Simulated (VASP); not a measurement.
# CaWO4 (scheelite): input slips in a band-gap run and what they do

Some runs for the gap of CaWO4 (scheelite) get a fault in the input on purpose. Which of them show, and how? The starting structure is a measured crystal structure from the Crystallography Open Database. The atoms were first relaxed with LDA in that cell, in a run that isn't shown, and the relaxed structure is the one below.

Calculated with VASP 6.6.1; Kohn-Sham DFT with plane waves and PAW; LDA.

## Step 1: Set-up

It takes space group I4_1/a (No. 88, tetragonal). The conventional cell has a = 5.243 Å, b = 5.243 Å, c = 11.372 Å, α = 90.00°, β = 90.00°, γ = 90.00°. Nearest to W lie 4 O at 1.80 Å. Nearest to Ca lie 8 O at 2.44 to 2.47 Å. Nearest to O lie 1 W at 1.80 Å and 2 Ca at 2.44 to 2.47 Å. Farther neighbours and most contacts between anions are not listed.

Structure file:

```cif
data_structure
_symmetry_space_group_name_H-M 'I4_1/a:1'
_symmetry_Int_Tables_number 88
_cell_length_a 5.2427
_cell_length_b 5.2427
_cell_length_c 11.3720
_cell_angle_alpha 90.000
_cell_angle_beta 90.000
_cell_angle_gamma 90.000
_cell_volume 312.57
loop_
_atom_site_label
_atom_site_type_symbol
_atom_site_symmetry_multiplicity
_atom_site_Wyckoff_symbol
_atom_site_fract_x
_atom_site_fract_y
_atom_site_fract_z
_atom_site_occupancy
W1 W 4 b 0.50000 0.00000 0.25000 1
Ca1 Ca 4 a 0.00000 0.50000 0.25000 1
O1 O 16 f 0.24209 0.15324 0.58652 1
```

## Step 2: Reference bands

File INCAR:

```
SYSTEM = CaWO4
PREC = Accurate
ENCUT = 460
EDIFF = 1E-06
NELM = 100
ISMEAR = 0
SIGMA = 0.03
LREAL = .FALSE.
ALGO = Normal
GGA = CA
NBANDS = 68
LASPH = .TRUE.
LORBIT = 11
LWAVE = .FALSE.
LCHARG = .FALSE.
KPAR = 8
NCORE = 2
```

File POSCAR:

```
CaWO4
1.0
   -5.2427000000      0.0000000000      0.0000000000
    0.0000000000      5.2427000000      0.0000000000
    2.6213500000     -2.6213500000     -5.6860000000
W Ca O
2 2 8
Direct
    0.5000000000      0.5000000000      0.0000000000
    0.2500000000      0.7500000000      0.5000000000
    0.0000000000      0.0000000000      0.0000000000
    0.7500000000      0.2500000000      0.5000000000
    0.5786155858      0.9897645499      0.6730497208
    0.4332851709      0.8286155858      0.1730497208
    0.0944341350      0.6832851709      0.6730497208
    0.7397645499      0.3444341350      0.1730497208
    0.1713844142      0.2602354501      0.8269502792
    0.3167148291      0.4213844142      0.3269502792
    0.6555658650      0.5667148291      0.8269502792
    0.0102354501      0.9055658650      0.3269502792
```

File KPOINTS:

```
Automatic mesh
0
Gamma
4 4 4
0 0 0
```

File KPOINTS_OPT:

```
Line mode
8
Line-mode
Reciprocal
  0.00000000   0.00000000   0.00000000 GAMMA
 -0.50000000   0.50000000   0.00000000 X

 -0.50000000   0.50000000   0.00000000 X
 -0.39373107   0.60626893  -0.10626893 Y

 -0.39373107   0.60626893  -0.10626893 Y
  0.00000000   0.60626893  -0.30313447 S

  0.00000000   0.60626893  -0.30313447 S
  0.00000000   0.00000000   0.00000000 GAMMA

  0.00000000   0.00000000   0.00000000 GAMMA
  0.00000000   0.00000000   0.50000000 Z

  0.00000000   0.00000000   0.50000000 Z
  0.00000000   0.39373107   0.30313447 S1

  0.00000000   0.39373107   0.30313447 S1
  0.00000000   0.50000000   0.00000000 N

  0.00000000   0.50000000   0.00000000 N
 -0.50000000   0.50000000   0.25000000 P

 -0.50000000   0.50000000   0.25000000 P
 -0.39373107   0.39373107   0.50000000 Y1

 -0.39373107   0.39373107   0.50000000 Y1
  0.00000000   0.00000000   0.50000000 Z

 -0.50000000   0.50000000   0.00000000 X
 -0.50000000   0.50000000   0.25000000 P
```

PAW data sets: W, Ca_sv and O (LDA family, release 64).

Started as:

```sh
$ mpirun -np 16 vasp_std
```

What it wrote:

```text
[banner, memory and clock lines left out]
running   16 mpi-ranks, on    1 nodes
 distrk:  each k-point on    2 cores,    8 groups
 distr:  one band on    2 cores,    1 groups

 POSCAR found type information on POSCAR W CaO
 POSCAR found :  3 types and      12 ions
 LDA part: xc-table for (Slater(with rela. corr.)+CA(PZ))
 , standard interpolation
 POSCAR, INCAR and KPOINTS ok, starting setup
 FFT: planning ... GRIDC
 FFT: planning ... GRID_SOFT
 FFT: planning ... GRID
 WAVECAR not read
 entering main loop
       N       E                     dE             d eps       ncg     rms          rms(c)
DAV:   1     0.578820403159E+03    0.57882E+03   -0.37247E+04  1904   0.105E+03
DAV:   2    -0.832602443972E+02   -0.66208E+03   -0.62367E+03  2172   0.312E+02
DAV:   3    -0.131172381097E+03   -0.47912E+02   -0.47408E+02  2424   0.858E+01
DAV:   4    -0.132379834602E+03   -0.12075E+01   -0.11985E+01  2876   0.111E+01
DAV:   5    -0.132404370783E+03   -0.24536E-01   -0.24531E-01  2412   0.134E+00    0.805E+01
DAV:   6    -0.112030778908E+03    0.20374E+02   -0.62219E+01  2320   0.341E+01    0.166E+01
DAV:   7    -0.110852647227E+03    0.11781E+01   -0.10061E+01  2244   0.157E+01    0.254E+01
DAV:   8    -0.110690168098E+03    0.16248E+00   -0.13047E+00  2352   0.660E+00    0.160E+01
DAV:   9    -0.110366253426E+03    0.32391E+00   -0.22249E-01  2316   0.319E+00    0.978E-01
DAV:  10    -0.110356905795E+03    0.93476E-02   -0.51033E-02  2468   0.867E-01    0.537E-01
DAV:  11    -0.110356307216E+03    0.59858E-03   -0.43265E-03  2488   0.270E-01    0.466E-01
DAV:  12    -0.110356230040E+03    0.77176E-04   -0.31503E-04  2452   0.923E-02    0.495E-02
DAV:  13    -0.110356237748E+03   -0.77084E-05   -0.42434E-05  2212   0.250E-02    0.239E-02
DAV:  14    -0.110356237570E+03    0.17829E-06   -0.40602E-06  2224   0.971E-03
   1 F= -.11035624E+03 E0= -.11035624E+03  d E =-.500172E-32
 Start KPOINTS_OPT (optional k-point list driver)
k-point batch [1-14\88]
       N       E                     dE             ncg
DAV:   1     0.514243995495E+03   -0.19961E+05     1904
DAV:   2    -0.824925698073E+04   -0.87635E+04     2148
DAV:   3    -0.891660064921E+04   -0.66734E+03     2376
DAV:   4    -0.893741593570E+04   -0.20815E+02     2880
DAV:   5    -0.893781571415E+04   -0.39978E+00     2356
DAV:   6    -0.893781954574E+04   -0.38316E-02     2540
DAV:   7    -0.893781959588E+04   -0.50139E-04     2352
DAV:   8    -0.893781959781E+04   -0.19312E-05     2004
DAV:   9    -0.893781959789E+04   -0.83684E-07     1272
[...]
k-point batch [85-88\88]
       N       E                     dE             ncg
DAV:   1     0.169636046756E+05   -0.82267E+04      544
DAV:   2     0.144660151545E+05   -0.24976E+04      632
DAV:   3     0.142823994865E+05   -0.18362E+03      672
DAV:   4     0.142770670030E+05   -0.53325E+01      800
DAV:   5     0.142769736082E+05   -0.93395E-01      680
DAV:   6     0.142769730803E+05   -0.52789E-03      656
DAV:   7     0.142769730701E+05   -0.10237E-04      648
DAV:   8     0.142769730696E+05   -0.48909E-06      540
```

The job ended after 27 s (16 MPI ranks of Intel Xeon 6975P-C (Granite Rapids), shared host; peak memory 4.3 GiB).

Lines that name or quote the potential files are left out of all logs, and their timing lines are given in words.

Parts of OUTCAR (step 2):

```text
ion  position               nearest neighbor table
   1  0.500  0.500  0.000-   6 1.80   8 1.80   9 1.80  11 1.80
   2  0.250  0.750  0.500-   5 1.80   7 1.80  10 1.80  12 1.80
   3  0.000  0.000  0.000-   5 2.44   7 2.44  10 2.44  12 2.44   9 2.47   6 2.47  11 2.47   8 2.47

  LATTYP: Found a body centered tetragonal cell.
 ALAT       =     5.2427000000
 C/A-ratio  =     2.1691113358

 Subroutine GETGRP returns: Found  8 space group operations
 (whereof  4 operations were pure point group operations)

The static configuration has the point symmetry S_4 .
 The point group associated with its full space group is C_4h.

 Found     14 irreducible k-points:

   k-points           NKPTS =     14   k-points in BZ     NKDIM =     14   number of bands    NBANDS=     68

   dimension x,y,z NGX =    40 NGY =   40 NGZ =   48
   dimension x,y,z NGXF=    80 NGYF=   80 NGZF=   96

   ENCUT  =  460.0 eV  33.81 Ry    5.81 a.u.   9.17  9.17 11.87*2*pi/ulx,y,z

   NELECT =      80.0000    total number of electrons

 k-points in reciprocal lattice and weights: Automatic mesh
   0.00000000  0.00000000  0.00000000       0.016
   0.25000000  0.00000000 -0.00000000       0.125
   0.50000000  0.00000000 -0.00000000       0.062
   0.25000000  0.25000000 -0.00000000       0.125
   0.50000000  0.25000000 -0.00000000       0.125
   0.25000000  0.50000000  0.25000000       0.125
  -0.25000000  0.25000000  0.00000000       0.062
   0.50000000  0.50000000 -0.00000000       0.031
   0.00000000  0.00000000  0.25000000       0.031
[...]
0.50000000  0.50000000  0.25000000       0.031
   0.00000000  0.00000000  0.50000000       0.016

 average (electrostatic) potential at core
       1 -44.4320       2 -44.4320       3 -44.6940       4 -44.6940       5 -73.2262
       6 -73.2262       7 -73.2262       8 -73.2262       9 -73.2262      10 -73.2262
      11 -73.2262      12 -73.2262

 E-fermi :   1.5116

 k-point     1 :       0.0000    0.0000    0.0000
  band No.  band energies     occupation
    ...
     36       0.1140      2.00000
     37       0.5717      2.00000
     38       0.9280      2.00000
     39       1.2664      2.00000
     40       1.2664      2.00000
     41       5.2342      0.00000
     42       5.6790      0.00000
     43       5.9503      0.00000
     44       5.9944      0.00000
     45       7.0455      0.00000
    ...

 k-point     2 :       0.2500    0.0000   -0.0000
  band No.  band energies     occupation
    ...
     36       0.4149      2.00000
     37       0.5275      2.00000
     38       0.9055      2.00000
     39       1.0735      2.00000
     40       1.1146      2.00000
     41       5.3724      0.00000
     42       5.7237      0.00000
     43       5.8473      0.00000
     44       6.0117      0.00000
     45       7.1552      0.00000
    ...

 k-point     3 :       0.5000    0.0000   -0.0000
  band No.  band energies     occupation
    ...
     36       0.5656      2.00000
     37       0.6228      2.00000
     38       0.7097      2.00000
     39       0.9527      2.00000
     40       0.9988      2.00000
     41       5.5749      0.00000
     42       5.7100      0.00000
     43       5.7679      0.00000
     44       5.9839      0.00000
     45       7.1283      0.00000
    ...

  Total       -5.1789778     -5.1789778     -5.8618668     -0.0000000      0.0000000      0.0000000
  in kB      -53.0930604    -53.0930604    -60.0937984     -0.0000003      0.0000000      0.0000000
  external PRESSURE =     -55.4266397 kB  Pullay stress =       0.0000000 kB

  energy-cutoff  :      460.00
  volume of cell :      156.28
      direct lattice vectors                 reciprocal lattice vectors
    -5.242700000  0.000000000  0.000000000    -0.190741412  0.000000000 -0.087935280
     0.000000000  5.242700000  0.000000000     0.000000000  0.190741412 -0.087935280
     2.621350000 -2.621350000 -5.686000000     0.000000000  0.000000000 -0.175870559

 POSITION                                       TOTAL-FORCE (eV/Angst)
 -----------------------------------------------------------------------------------
     -2.62135      2.62135      0.00000        -0.000000     -0.000000      0.000000
      0.00000      2.62135     -2.84300        -0.000000     -0.000000      0.000000
      0.00000      0.00000      0.00000        -0.000000     -0.000000      0.000000
     -2.62135      0.00000     -2.84300        -0.000000     -0.000000      0.000000
     -1.26921      3.42474     -3.82696        -0.001099      0.017219     -0.004775
     -1.81796      3.89056     -0.98396         0.017219      0.001099     -0.004775
      1.26921      1.81796     -3.82696         0.001099     -0.017219     -0.004775
     -3.42474      1.35214     -0.98396        -0.017219     -0.001099     -0.004775
      1.26921     -0.80339     -4.70204         0.001099     -0.017219      0.004775
     -0.80339      1.35214     -1.85904        -0.017219     -0.001099      0.004775
     -1.26921      0.80339     -4.70204        -0.001099      0.017219      0.004775
      0.80339      3.89056     -1.85904         0.017219      0.001099      0.004775
 -----------------------------------------------------------------------------------
    total drift:                                0.000000     -0.000000     -0.000000

  FREE ENERGIE OF THE ION-ELECTRON SYSTEM (eV)
  ---------------------------------------------------
  free  energy   TOTEN  =      -110.3562375700 eV

  energy  without entropy=     -110.3562375700  energy(sigma->0) =     -110.35623757

 total charge
# of ion       s       p       d       tot
------------------------------------------
    1        0.787   0.989   4.528   6.305
    2        0.787   0.989   4.528   6.305
    3        2.021   5.855   0.224   8.100
    4        2.021   5.855   0.224   8.100
    5        1.570   3.452   0.000   5.023
    6        1.570   3.452   0.000   5.023
    7        1.570   3.452   0.000   5.023
    8        1.570   3.452   0.000   5.023
    9        1.570   3.452   0.000   5.023
   10        1.570   3.452   0.000   5.023
   11        1.570   3.452   0.000   5.023
   12        1.570   3.452   0.000   5.023
--------------------------------------------------
tot         18.179  41.309   9.504  68.992

[... 3 further parts left out ...]
```

Spin-orbit coupling is off here; with elements this heavy it can split and shift levels by tenths of an eV. At this level the cell is under a tension of 5.5 GPa, so at these settings it is away from equilibrium. The data set W keeps the semicore shell frozen, which is cheaper and a little less accurate.

The reference gap is 3.967 eV.

## Step 3: Bands with a hybrid's name typed into the meta-GGA tag

A slip made on purpose: a hybrid's name typed into the meta-GGA tag. Against step 2 the input has METAGGA = HSE06 and no GGA (also changed: NELM).

INCAR, as its differences from that of step 2:

```diff
@@ -4,3 +4,3 @@
 EDIFF = 1E-06
-NELM = 100
+NELM = 60
 ISMEAR = 0
@@ -9,3 +9,2 @@
 ALGO = Normal
-GGA = CA
 NBANDS = 68
@@ -17 +16,2 @@
 NCORE = 2
+METAGGA = HSE06
```

POSCAR is that of step 2.

KPOINTS is that of step 2.

KPOINTS_OPT is that of step 2.

Started as:

```sh
$ mpirun -np 16 vasp_std
```

What it wrote:

```text
[banner, memory and clock lines left out]
running   16 mpi-ranks, on    1 nodes
[...]
|                                                                             |
|     EEEEEEE  RRRRRR   RRRRRR   OOOOOOO  RRRRRR      ###     ###     ###     |
|     E        R     R  R     R  O     O  R     R     ###     ###     ###     |
|     E        R     R  R     R  O     O  R     R     ###     ###     ###     |
|     EEEEE    RRRRRR   RRRRRR   O     O  RRRRRR       #       #       #      |
|     E        R   R    R   R    O     O  R   R                               |
|     E        R    R   R    R   O     O  R    R      ###     ###     ###     |
|     EEEEEEE  R     R  R     R  OOOOOOO  R     R     ###     ###     ###     |
|                                                                             |
|     Error: One of the selected functionals does not exist.                  |
|                                                                             |
|       ---->  I REFUSE TO CONTINUE WITH THIS SICK JOB ... BYE!!! <----       |
|                                                                             |

1
1
1
1
1
1
1
1
1
1
1
1
1
1
1
1
```

Wall time 8.6 s (16 MPI ranks).

VASP stopped with this message: “Error: One of the selected functionals does not exist”.

## Step 4: Bands with no empty bands

A slip made on purpose: no empty bands. Against step 2 the input has NBANDS = 40 and no band path (also changed: NELM).

INCAR, as its differences from that of step 3:

```diff
@@ -9,3 +9,4 @@
 ALGO = Normal
-NBANDS = 68
+GGA = CA
+NBANDS = 40
 LASPH = .TRUE.
@@ -16,2 +17 @@
 NCORE = 2
-METAGGA = HSE06
```

POSCAR is that of step 3.

KPOINTS is that of step 3.

Started as:

```sh
$ mpirun -np 16 vasp_std
```

What it wrote:

```text
[... set-up lines as in an earlier step ...]
 entering main loop
       N       E                     dE             d eps       ncg     rms          rms(c)
DAV:   1     0.727842448670E+03    0.72784E+03   -0.40456E+04  1120   0.178E+03
DAV:   2    -0.604708538010E+02   -0.78831E+03   -0.78831E+03  1456   0.471E+02
DAV:   3    -0.130235401817E+03   -0.69765E+02   -0.69765E+02  1472   0.143E+02
DAV:   4    -0.132301312867E+03   -0.20659E+01   -0.20659E+01  1512   0.245E+01
[...]
DAV:  13    -0.110356236581E+03    0.47275E-04   -0.48355E-04  1408   0.794E-02    0.107E-02
DAV:  14    -0.110356237459E+03   -0.87816E-06   -0.11579E-05  1096   0.179E-02    0.239E-03
DAV:  15    -0.110356237436E+03    0.23663E-07   -0.69840E-07   560   0.563E-03
 -----------------------------------------------------------------------------
|                                                                             |
|           W    W    AA    RRRRR   N    N  II  N    N   GGGG   !!!           |
|           W    W   A  A   R    R  NN   N  II  NN   N  G    G  !!!           |
|           W    W  A    A  R    R  N N  N  II  N N  N  G       !!!           |
|           W WW W  AAAAAA  RRRRR   N  N N  II  N  N N  G  GGG   !            |
|           WW  WW  A    A  R   R   N   NN  II  N   NN  G    G                |
|           W    W  A    A  R    R  N    N  II  N    N   GGGG   !!!           |
|                                                                             |
|     Your highest band is occupied at some k-points! Unless you are          |
|     performing a calculation for an insulator or semiconductor, without     |
|     unoccupied bands, you have included TOO FEW BANDS!! Please increase     |
|     the parameter NBANDS in file INCAR to ensure that the highest band      |
|     is unoccupied at all k-points. It is always recommended to include      |
|     a few unoccupied bands to accelerate the convergence of                 |
|     molecular-dynamics runs (even for insulators or semiconductors),        |
|     since the presence of unoccupied bands improves wavefunction            |
|     prediction and helps to suppress 'band-crossings'.                      |
|                                                                             |
 -----------------------------------------------------------------------------

   1 F= -.11035624E+03 E0= -.11035624E+03  d E =-.157365E-30
```

Elapsed: 6.2 s, on 16 MPI ranks; peak memory 3.2 GiB; 88 s of CPU time.

OUTCAR, selected parts (step 4):

```text
  Total       -5.1859936     -5.1859936     -5.8676241     -0.0000000      0.0000000      0.0000000
  in kB      -53.1649844    -53.1649844    -60.1528208     -0.0000001      0.0000000      0.0000000
  external PRESSURE =     -55.4942632 kB  Pullay stress =       0.0000000 kB

 POSITION                                       TOTAL-FORCE (eV/Angst)
 -----------------------------------------------------------------------------------
     -2.62135      2.62135      0.00000         0.000000     -0.000000     -0.000000
      0.00000      2.62135     -2.84300         0.000000     -0.000000     -0.000000
      0.00000      0.00000      0.00000         0.000000     -0.000000     -0.000000
     -2.62135      0.00000     -2.84300         0.000000     -0.000000     -0.000000
     -1.26921      3.42474     -3.82696        -0.000591      0.016796     -0.004308
     -1.81796      3.89056     -0.98396         0.016796      0.000591     -0.004308
      1.26921      1.81796     -3.82696         0.000591     -0.016796     -0.004308
     -3.42474      1.35214     -0.98396        -0.016796     -0.000591     -0.004308
      1.26921     -0.80339     -4.70204         0.000591     -0.016796      0.004308
     -0.80339      1.35214     -1.85904        -0.016796     -0.000591      0.004308
     -1.26921      0.80339     -4.70204        -0.000591      0.016796      0.004308
      0.80339      3.89056     -1.85904         0.016796      0.000591      0.004308
 -----------------------------------------------------------------------------------
    total drift:                                0.000000     -0.000000     -0.000000

  FREE ENERGIE OF THE ION-ELECTRON SYSTEM (eV)
  ---------------------------------------------------
  free  energy   TOTEN  =      -110.3562374357 eV

  energy  without entropy=     -110.3562374357  energy(sigma->0) =     -110.35623744

[... 1 part as in an earlier step ...]

[... 2 further parts left out ...]
[key lines of the parts left out:]
E-fermi :   1.5054
```

The run converges, yet it holds no empty band, so no gap can be read from it.

(Continued in part 2 of 2.)

[Lines on the potential files, build, host, timing and source positions are cut from VASP's logs without a mark.]

[Logs are printed without paths, hosts, clocks, repeated set-up lines and the standing remarks that a program may print on its own settings, such as how far it seeks lower states.]

[Hosts, paths, dates, database ids (printed as entryN), source tags and the programs' standing remarks are cut or masked in the printed files.]
